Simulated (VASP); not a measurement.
The system is CdIn3.

```xyz
4
Lattice="0.0000 3.7255 3.7255 3.7255 0.0000 3.7255 3.7255 3.7255 0.0000" Properties=species:S:1:pos:R:3 pbc="T T T"
Cd    0.0000    0.0000    0.0000
In    1.8628    1.8628    1.8628
In    5.5883    5.5883    5.5883
In    3.7255    3.7255    3.7255
```

The cell comes from a database or a generator and needn't be the stable form of this composition.

| Quantity | Value |
| --- | --- |
| Program | VASP 6.6.1 |
| Task | relaxation of cell and atoms |
| Functional | PBE |
| Potentials or basis | VASP PAW PBE potentials, release 64 (Cd, In_d) |
| Cutoff | 600 eV |
| k mesh | 5 × 5 × 5 |
| Occupations | methfessel-paxton, width 0.1 eV |
| Spin | no spin polarisation |

At the start: pressure 1.5 GPa; volume 25.85 Å³/atom.

Q: Where does the relaxation end?

A: Over 3 steps the energy falls by 5.4 meV/atom and the volume is 27.05 Å³/atom (+4.6 %); space group Fm-3m (No. 225, to 0.05 Å).

Step by step:
| step | energy change (eV) | largest force (eV/Å) | pressure (GPa) | volume (Å³) |
| --- | --- | --- | --- | --- |
| 1 | 0.0000 | 0.0000 | 1.52 | 103.42 |
| 2 | -0.0206 | 0.0000 | 0.29 | 107.14 |
| 3 | -0.0215 | 0.0000 | -0.01 | 108.18 |

Final structure:
```
CELL_PARAMETERS angstrom
0.00000 3.78188 3.78188
3.78188 0.00000 3.78188
3.78188 3.78188 0.00000
ATOMIC_POSITIONS crystal
Cd 0.00000 0.00000 0.00000
In 0.25000 0.25000 0.25000
In 0.75000 0.75000 0.75000
In 0.50000 0.50000 0.50000
```

Timing: the PBE cell relaxation behind this (4 atoms in its input) took 86 s on one MPI rank of Intel Xeon Platinum 8375C (Ice Lake). The command was `mpirun -np 1 vasp_std > vasp.out`. The host was shared with other jobs.
